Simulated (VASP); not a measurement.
The system is TlCoF3.

```
CELL_PARAMETERS angstrom
4.20032 0.00000 0.00000
0.00000 4.20032 0.00000
0.00000 0.00000 4.20032
ATOMIC_POSITIONS crystal
Tl 0.00000 0.00000 0.00000
Co 0.50000 0.50000 0.50000
F 0.50000 0.50000 0.00000
F 0.50000 0.00000 0.50000
F 0.00000 0.50000 0.50000
```

The cell comes from a database or a generator and needn't be the stable form of this composition.

Base run:

| Quantity | Value |
| --- | --- |
| Program | VASP 6.6.1 |
| Functional | PBE |
| Potentials or basis | VASP PAW PBE potentials, release 64 (Tl_d, Co, F) |
| Cutoff | 520 eV |
| k mesh | 6 × 6 × 6 |
| Occupations | fermi-dirac, width 0.05 eV |
| Spin | collinear spin, ferromagnetic start |
| Starting moments | [0.0, 2.0, 0.0, 0.0, 0.0] μB |

Its results: pressure -1.1 GPa; net moment 3.00 μB per cell; site moments Tl -0.00; Co +2.71; F +0.08 μB.

Question: After a change of settings the same cell gave: pressure -5.8 GPa; net moment 3.00 μB per cell; site moments Tl -0.00; Co +2.70; F +0.09 μB. Which change was it?
A. occupations from fermi-dirac, width 0.05 eV to gaussian, width 0.011 eV; further incar settings from ALGO = Fast; EDIFF = 1e-06 to ALGO = Normal; EDIFF = 1e-06
B. functional from PBE to PBEsol; further incar settings from ALGO = Fast; EDIFF = 1e-06 to ALGO = Fast; EDIFF = 1e-07
C. further incar settings from ALGO = Fast; EDIFF = 1e-06 to ALGO = Normal; EDIFF = 1e-07; NBANDS = 34

Answer: B.

Caveats: a cell with one magnetic atom can't hold antiferromagnetic order, which such compounds often take; the PAW data sets were made with another functional, which shifts forces and pressure a little (some runs).

Wall times with 5 atoms in the input: PBE single point (2 runs), 52 to 56 s each; PBEsol band structure, 2.5 min; PBE band structure, 2.8 min. They ran on one MPI rank of AMD EPYC 9R45 (Zen 5) or Intel Xeon Platinum 8375C (Ice Lake). Launch command: `mpirun -np 1 vasp_std > vasp.out`. The times give a sense of scale, and aren't a controlled comparison. The hosts were shared with other jobs.
